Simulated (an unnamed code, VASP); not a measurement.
**Cu2S in two plane-wave programs**

Aim: how closely do two programs agree when they are given the same cell, functional and k mesh? The cell is taken from a series of runs on this material, whose earlier steps may have relaxed, scaled, displaced or heated it; both programs get it as it stands.

Program: the unnamed code. Level of theory: plane waves, with VASP 6.6.1 beside it; PBEsol. Results are calculated unless marked as measured.

### 1. Starting point

Symmetry: Fm-3m, No. 225, cubic system. The conventional cell has a = 5.471 Å, b = 5.471 Å, c = 5.471 Å, α = 90.00°, β = 90.00°, γ = 90.00°. Cu has 4 S at 2.37 Å nearest. S has 8 Cu at 2.37 Å nearest. Farther neighbours and most contacts between anions are not listed.

Coordinates:

```xyz
3
Lattice="0.0000 2.7356 2.7356 2.7356 0.0000 2.7356 2.7356 2.7356 0.0000" Properties=species:S:1:pos:R:3 pbc="T T T"
Cu    4.1033    4.1033    4.1033
Cu    1.3678    1.3678    1.3678
S     0.0000    0.0000    0.0000
```

### 2. VASP: zone-centre phonons, PBEsol

Second derivatives magnify differences that forces hide, and they need a tight electronic threshold.

Lines of VASP's logs that name or quote its potential files are left out.

The input, INCAR:

```
SYSTEM = Cu2S
PREC = Accurate
ENCUT = 600
EDIFF = 1E-08
NELM = 120
ISMEAR = 1
SIGMA = 0.2
LREAL = .FALSE.
ALGO = Normal
GGA = PS
NBANDS = 20
LASPH = .TRUE.
LORBIT = 11
LWAVE = .FALSE.
LCHARG = .FALSE.
ISIF = 2
IBRION = 8
GGA_COMPAT = .FALSE.
KPAR = 2
```

The input, POSCAR:

```
Cu2S
1.0
    0.0000000000      2.7355542830      2.7355542830
    2.7355542830      0.0000000000      2.7355542830
    2.7355542830      2.7355542830      0.0000000000
Cu S
2 1
Direct
    0.7500000000      0.7500000000      0.7500000000
    0.2500000000      0.2500000000      0.2500000000
    0.0000000000      0.0000000000      0.0000000000
```

The input, KPOINTS:

```
Automatic mesh
0
Gamma
16 16 16
0 0 0
```

Potentials, in the order of the species: Cu and S (PBE family, release 64).

Run with:

```console
mpirun -np 2 vasp_std
```

Numbers of over 12 decimals in the logs are rounded to 6 here.

Output:

```text
[banner, memory and clock lines left out]
running    2 mpi-ranks, on    1 nodes
 distrk:  each k-point on    1 cores,    2 groups
 distr:  one band on    1 cores,    1 groups

 POSCAR found type information on POSCAR CuS
 POSCAR found :  2 types and       3 ions
|                                                                             |
|               ----> ADVICE to this user running VASP <----                  |
|                                                                             |
|     You enforced a specific xc type in the INCAR file but a different       |
|     [... a line on the potential file left out ...]
|     I HOPE YOU KNOW WHAT YOU ARE DOING!                                     |
|                                                                             |

 LDA part: xc-table for (Slater+PW92), standard interpolation
 POSCAR, INCAR and KPOINTS ok, starting setup
 FFT: planning ... GRIDC
 FFT: planning ... GRID_SOFT
 FFT: planning ... GRID
 WAVECAR not read
 entering main loop
       N       E                     dE             d eps       ncg     rms          rms(c)
DAV:   1     0.195450646542E+03    0.19545E+03   -0.14232E+04  5960   0.234E+03
DAV:   2     0.107225273442E+01   -0.19438E+03   -0.18636E+03  5816   0.359E+02
DAV:   3    -0.142910665079E+02   -0.15363E+02   -0.14759E+02  7324   0.120E+02
DAV:   4    -0.148699503192E+02   -0.57888E+00   -0.57543E+00  8096   0.216E+01
DAV:   5    -0.148830498737E+02   -0.13100E-01   -0.13096E-01  7716   0.287E+00    0.150E+01
DAV:   6    -0.144542178199E+02    0.42883E+00   -0.21292E+01  6588   0.115E+02    0.851E+00
DAV:   7    -0.132905989649E+02    0.11636E+01   -0.51876E+00  6768   0.651E+01    0.320E+00
DAV:   8    -0.132912406668E+02   -0.64170E-03   -0.24750E-01  9168   0.897E+00    0.140E+00
DAV:   9    -0.132767338670E+02    0.14507E-01   -0.49307E-02  7776   0.559E+00    0.145E-01
DAV:  10    -0.132769109982E+02   -0.17713E-03   -0.26712E-03  8712   0.559E-01    0.949E-02
DAV:  11    -0.132769032072E+02    0.77910E-05   -0.57920E-04  6992   0.605E-01    0.399E-02
DAV:  12    -0.132768766384E+02    0.26569E-04   -0.75700E-05  7344   0.232E-01    0.227E-02
DAV:  13    -0.132768743421E+02    0.22964E-05   -0.92694E-06  9280   0.621E-02    0.587E-03
DAV:  14    -0.132768744988E+02   -0.15670E-06   -0.23078E-06  9212   0.292E-02    0.614E-03
DAV:  15    -0.132768744937E+02    0.50500E-08   -0.22553E-07  9136   0.871E-03    0.282E-03
DAV:  16    -0.132768745186E+02   -0.24859E-07   -0.83672E-08  9172   0.514E-03    0.930E-04
DAV:  17    -0.132768745250E+02   -0.64538E-08   -0.84595E-09  4000   0.209E-03
   1 F= -.13276875E+02 E0= -.13277177E+02  d E =0.907566E-03
 Linear response reoptimize wavefunctions to high precision
DAV:   1    -0.132768745242E+02    0.84128E-09   -0.51670E-09  5672   0.723E-04
DAV:   2    -0.132768745242E+02   -0.42292E-10   -0.29320E-10  3836   0.204E-04
 Linear response DOF=           2
 Linear response progress:
  Degree of freedom:   1/  2
       N       E                     dE             d eps       ncg     rms          rms(c)
RMM:   1    -0.245631185593E+00   -0.24563E+00   -0.13517E-01 35584   0.518E+00
RMM:   2    -0.244345518908E+00    0.12857E-02   -0.81649E-03 31669   0.137E+00    0.840E-02
RMM:   3    -0.244961103343E+00   -0.61558E-03   -0.19345E-03 38312   0.351E-01    0.588E-02
RMM:   4    -0.245516482854E+00   -0.55538E-03   -0.15304E-04 39402   0.107E-01    0.139E-02
RMM:   5    -0.245411614494E+00    0.10487E-03   -0.10707E-05 40777   0.235E-02    0.326E-03
RMM:   6    -0.245401295846E+00    0.10319E-04   -0.93295E-07 42009   0.825E-03    0.635E-04
RMM:   7    -0.245400760347E+00    0.53550E-06   -0.94122E-08 42065   0.222E-03    0.418E-04
RMM:   8    -0.245398125517E+00    0.26348E-05   -0.72667E-09 41686   0.800E-04    0.149E-04
RMM:   9    -0.245397515810E+00    0.60971E-06    0.79873E-09 36176   0.421E-04    0.717E-05
RMM:  10    -0.245397319801E+00    0.19601E-06    0.17694E-10 39061   0.244E-04    0.247E-05
RMM:  11    -0.245397195237E+00    0.12456E-06    0.76982E-10 42531   0.140E-04    0.598E-06
RMM:  12    -0.245397181414E+00    0.13822E-07   -0.26537E-09 41473   0.932E-05    0.260E-06
RMM:  13    -0.245397183229E+00   -0.18143E-08   -0.12125E-09 42819   0.865E-05    0.815E-07
 first order change of Fermi-energy  -0.10645E-03
 force on displaced ion       1 direction 1 :  -2.018  -0.000  -0.000
 Linear response progress:
  Degree of freedom:   2/  2
       N       E                     dE             d eps       ncg     rms          rms(c)
RMM:   1    -0.105033049087E+00   -0.10503E+00    0.96831E-02 33627   0.299E+00
RMM:   2    -0.103437314015E+00    0.15957E-02   -0.12684E-02 19929   0.131E+00    0.146E-01
RMM:   3    -0.104615375555E+00   -0.11781E-02   -0.36041E-03 23041   0.408E-01    0.699E-02
RMM:   4    -0.105034411812E+00   -0.41904E-03   -0.25310E-04 22178   0.126E-01    0.192E-02
RMM:   5    -0.105159413550E+00   -0.12500E-03   -0.30732E-05 23332   0.418E-02    0.109E-02
RMM:   6    -0.105140853087E+00    0.18560E-04   -0.34661E-06 23405   0.124E-02    0.320E-03
RMM:   7    -0.105143319700E+00   -0.24666E-05   -0.20116E-07 21498   0.467E-03    0.125E-03
RMM:   8    -0.105147813147E+00   -0.44934E-05   -0.89462E-08 20312   0.222E-03    0.813E-04
RMM:   9    -0.105155067607E+00   -0.72545E-05   -0.33203E-08 21548   0.154E-03    0.870E-05
RMM:  10    -0.105155000505E+00    0.67102E-07   -0.10513E-08 23514   0.551E-04    0.692E-05
RMM:  11    -0.105153704381E+00    0.12961E-05    0.14311E-09 22708   0.270E-04    0.359E-05
RMM:  12    -0.105153908559E+00   -0.20418E-06   -0.14532E-09 23638   0.141E-04    0.228E-05
RMM:  13    -0.105153926815E+00   -0.18256E-07    0.19644E-09 25020   0.952E-05    0.274E-06
RMM:  14    -0.105153908585E+00    0.18229E-07    0.62086E-10 25175   0.825E-05    0.185E-06
RMM:  15    -0.105153918123E+00   -0.95376E-08    0.90407E-10 23802   0.794E-05    0.362E-07
 first order change of Fermi-energy   0.21446E-02
 force on displaced ion       3 direction 1 :  -0.726   0.000   0.000
 Linear response finished
```

OUTCAR, selected parts (step 2):

```text
ion  position               nearest neighbor table
   1  0.750  0.750  0.750-   3 2.37   3 2.37   3 2.37   3 2.37   2 2.74   2 2.74   2 2.74   2 2.74
                             2 2.74   2 2.74
   2  0.250  0.250  0.250-   3 2.37   3 2.37   3 2.37   3 2.37   1 2.74   1 2.74   1 2.74   1 2.74
                             1 2.74   1 2.74
   3  0.000  0.000  0.000-   1 2.37   2 2.37   1 2.37   1 2.37   1 2.37   2 2.37   2 2.37   2 2.37

  LATTYP: Found a face centered cubic cell.
 ALAT       =     5.4711085660

 Subroutine GETGRP returns: Found 48 space group operations
 (whereof 48 operations were pure point group operations)

The static configuration has the point symmetry O_h .

 Found    145 irreducible k-points:

   k-points           NKPTS =    145   k-points in BZ     NKDIM =    145   number of bands    NBANDS=     20

   dimension x,y,z NGX =    32 NGY =   32 NGZ =   32
   dimension x,y,z NGXF=    64 NGYF=   64 NGZF=   64

   ENCUT  =  600.0 eV  44.10 Ry    6.64 a.u.   7.73  7.73  7.73*2*pi/ulx,y,z

   NELECT =      28.0000    total number of electrons

 k-points in reciprocal lattice and weights: Automatic mesh
   0.00000000  0.00000000  0.00000000       0.000
   0.06250000  0.00000000  0.00000000       0.002
   0.12500000  0.00000000  0.00000000       0.002
   0.18750000  0.00000000  0.00000000       0.002
   0.25000000  0.00000000  0.00000000       0.002
   0.31250000  0.00000000  0.00000000       0.002
   0.37500000  0.00000000  0.00000000       0.002
   0.43750000  0.00000000  0.00000000       0.002
   0.50000000  0.00000000  0.00000000       0.001
[...]
-0.31250000  0.50000000  0.18750000       0.003
  -0.25000000  0.50000000  0.25000000       0.001

 average (electrostatic) potential at core
       1 -63.3385       2 -63.3385       3 -85.3176

  Total        0.1113921      0.1113921      0.1113921     -0.0000000     -0.0000000      0.0000000
  in kB        4.3591227      4.3591227      4.3591227     -0.0000000     -0.0000000      0.0000000
  external PRESSURE =       4.3591227 kB  Pullay stress =       0.0000000 kB

  energy-cutoff  :      600.00
  volume of cell :       40.94
      direct lattice vectors                 reciprocal lattice vectors
     0.000000000  2.735554283  2.735554283    -0.182778314  0.182778314  0.182778314
     2.735554283  0.000000000  2.735554283     0.182778314 -0.182778314  0.182778314
     2.735554283  2.735554283  0.000000000     0.182778314  0.182778314 -0.182778314

 POSITION                                       TOTAL-FORCE (eV/Angst)
 -----------------------------------------------------------------------------------
      4.10333      4.10333      4.10333         0.000000      0.000000      0.000000
      1.36778      1.36778      1.36778        -0.000000     -0.000000     -0.000000
      0.00000      0.00000      0.00000         0.000000     -0.000000     -0.000000
 -----------------------------------------------------------------------------------
    total drift:                               -0.000000     -0.000000      0.000000

 Eigenvectors and eigenvalues of the dynamical matrix
 ----------------------------------------------------

   1 f  =    3.740306 THz    23.501038 2PiTHz  124.763189 cm-1    15.468657 meV
             X         Y         Z           dx          dy          dz
      4.103331  4.103331  4.103331     0.219892    0.445482    0.503183
      1.367777  1.367777  1.367777    -0.219892   -0.445482   -0.503183
      0.000000  0.000000  0.000000     0.000000    0.000000    0.000000

   2 f  =    3.740306 THz    23.501038 2PiTHz  124.763189 cm-1    15.468657 meV
             X         Y         Z           dx          dy          dz
      4.103331  4.103331  4.103331     0.067664    0.512068   -0.482916
      1.367777  1.367777  1.367777    -0.067664   -0.512068    0.482916
      0.000000  0.000000  0.000000    -0.000000    0.000000    0.000000

   3 f  =    3.740306 THz    23.501038 2PiTHz  124.763189 cm-1    15.468657 meV
             X         Y         Z           dx          dy          dz
      4.103331  4.103331  4.103331     0.668632   -0.198325   -0.116611
      1.367777  1.367777  1.367777    -0.668632    0.198325    0.116611
      0.000000  0.000000  0.000000    -0.000000    0.000000    0.000000

   4 f  =    2.659148 THz    16.707919 2PiTHz   88.699624 cm-1    10.997347 meV
             X         Y         Z           dx          dy          dz
      4.103331  4.103331  4.103331    -0.193400    0.266254   -0.012912
      1.367777  1.367777  1.367777    -0.193400    0.266254   -0.012912
      0.000000  0.000000  0.000000     0.519662   -0.715419    0.034695

   5 f  =    2.659148 THz    16.707919 2PiTHz   88.699624 cm-1    10.997347 meV
             X         Y         Z           dx          dy          dz
      4.103331  4.103331  4.103331    -0.262527   -0.187479    0.066278
      1.367777  1.367777  1.367777    -0.262527   -0.187479    0.066278
      0.000000  0.000000  0.000000     0.705405    0.503752   -0.178087

   6 f  =    2.659148 THz    16.707919 2PiTHz   88.699624 cm-1    10.997347 meV
             X         Y         Z           dx          dy          dz
      4.103331  4.103331  4.103331    -0.046232   -0.049214   -0.322338
      1.367777  1.367777  1.367777    -0.046232   -0.049214   -0.322338
      0.000000  0.000000  0.000000     0.124225    0.132238    0.866117

   7 f/i=    0.050518 THz     0.317413 2PiTHz    1.685093 cm-1     0.208925 meV
             X         Y         Z           dx          dy          dz
      4.103331  4.103331  4.103331     0.625711    0.004819   -0.001239
      1.367777  1.367777  1.367777     0.625711    0.004819   -0.001239
      0.000000  0.000000  0.000000     0.465735    0.003587   -0.000922

   8 f/i=    0.050518 THz     0.317413 2PiTHz    1.685093 cm-1     0.208925 meV
             X         Y         Z           dx          dy          dz
      4.103331  4.103331  4.103331    -0.004669    0.622495    0.063381
      1.367777  1.367777  1.367777    -0.004669    0.622495    0.063381
      0.000000  0.000000  0.000000    -0.003475    0.463341    0.047176

   9 f/i=    0.050518 THz     0.317413 2PiTHz    1.685093 cm-1     0.208925 meV
             X         Y         Z           dx          dy          dz
      4.103331  4.103331  4.103331    -0.001721    0.063370   -0.622511
      1.367777  1.367777  1.367777    -0.001721    0.063370   -0.622511
      0.000000  0.000000  0.000000    -0.001281    0.047168   -0.463353

 ELASTIC MODULI CONTR FROM IONIC RELAXATION (kBar)
 Direction    XX          YY          ZZ          XY          YZ          ZX
 --------------------------------------------------------------------------------
 XX          -0.0000     -0.0000     -0.0000     -0.0000      0.0000      0.0000
 YY          -0.0000     -0.0000     -0.0000     -0.0000     -0.0000     -0.0000
 ZZ          -0.0000     -0.0000     -0.0000      0.0000     -0.0000      0.0000
 XY          -0.0000     -0.0000      0.0000   -271.1507      0.0000      0.0000
 YZ           0.0000     -0.0000     -0.0000      0.0000   -271.1507     -0.0000
 ZX           0.0000     -0.0000      0.0000      0.0000     -0.0000   -271.1507
 --------------------------------------------------------------------------------
```

[end of part 1 of 2]

[Lines on the potential files, build, host, timing and source positions are cut from VASP's logs without a mark.]

[Logs are printed without paths, hosts, clocks, repeated set-up lines and the standing remarks that a program may print on its own settings, such as how far it seeks lower states.]

[Hosts, paths, dates, database ids (printed as entryN), source tags and the programs' standing remarks are cut or masked in the printed files.]

[VASP runs that did not converge can be left out without a line of their own.]
